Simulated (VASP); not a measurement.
# Nb2AlC under changes of volume

One of the cells (15.006 Å³/atom); the others are scaled copies at fixed shape and fractional positions:

```
Nb Al C
1.0
     3.14325    0.00000    0.00000
    -1.57162    2.72213    0.00000
     0.00000    0.00000   14.03037
Nb Al C
4 2 2
Direct
  0.33333 0.66667 0.41025
  0.66667 0.33333 0.91025
  0.66667 0.33333 0.58975
  0.33333 0.66667 0.08975
  0.66667 0.33333 0.25000
  0.33333 0.66667 0.75000
  0.00000 0.00000 0.50000
  0.00000 0.00000 0.00000
```

The cell is a database's computed one.

| Quantity | Value |
| --- | --- |
| Program | VASP 6.6.1 |
| Functional | PBEsol |
| Potentials or basis | VASP PAW PBE potentials, release 64 (Nb_sv, Al, C) |
| Cutoff | 520 eV |
| k mesh | 10 × 10 × 2 |
| Occupations | fermi-dirac, width 0.05 eV |
| Spin | no spin polarisation |

```csv
volume (Å³/atom),energy over the lowest point (meV/atom),pressure (GPa),largest force (eV/Å)
13.829,8.63,7.2,0.078
14.123,0.00,2.2,0.320
14.418,0.04,-2.3,0.542
15.006,22.75,-9.9,0.935
15.300,43.92,-13.2,1.108
15.595,?,?,?
```

Q: What does the run at 15.595 Å³/atom give?

A: Energy over the lowest point 70.76 meV/atom; pressure -16.1 GPa; largest force 1.267 eV/Å.

Worked out: A Birch-Murnaghan fit of order 3 (a polynomial in V^(-2/3)) to the other rows has its minimum at 14.27 Å³/atom with B0 = V·E''(V) = 217 GPa and B' = 4.1 at fixed shape and positions, which overstates the stiffness. It gives 70.88 meV/atom at 15.595 Å³/atom, against the run's 70.76, and -dE/dV = -16.1 GPa, against -16.1.

Energies are extrapolated to zero smearing.

Caveats: the PAW data sets were made with another functional, which shifts forces and pressure a little.

Time and hardware: 6 timed runs behind this (PBEsol equation of state; inputs of 8 atoms) took 84 s to 2.3 min of wall time each (median 97 s), on 2 MPI ranks of Intel Xeon Platinum 8259CL (Skylake/Cascade Lake). Launch command: `mpirun -np 2 vasp_std > vasp.out`. The hosts were shared, so the times are rough.
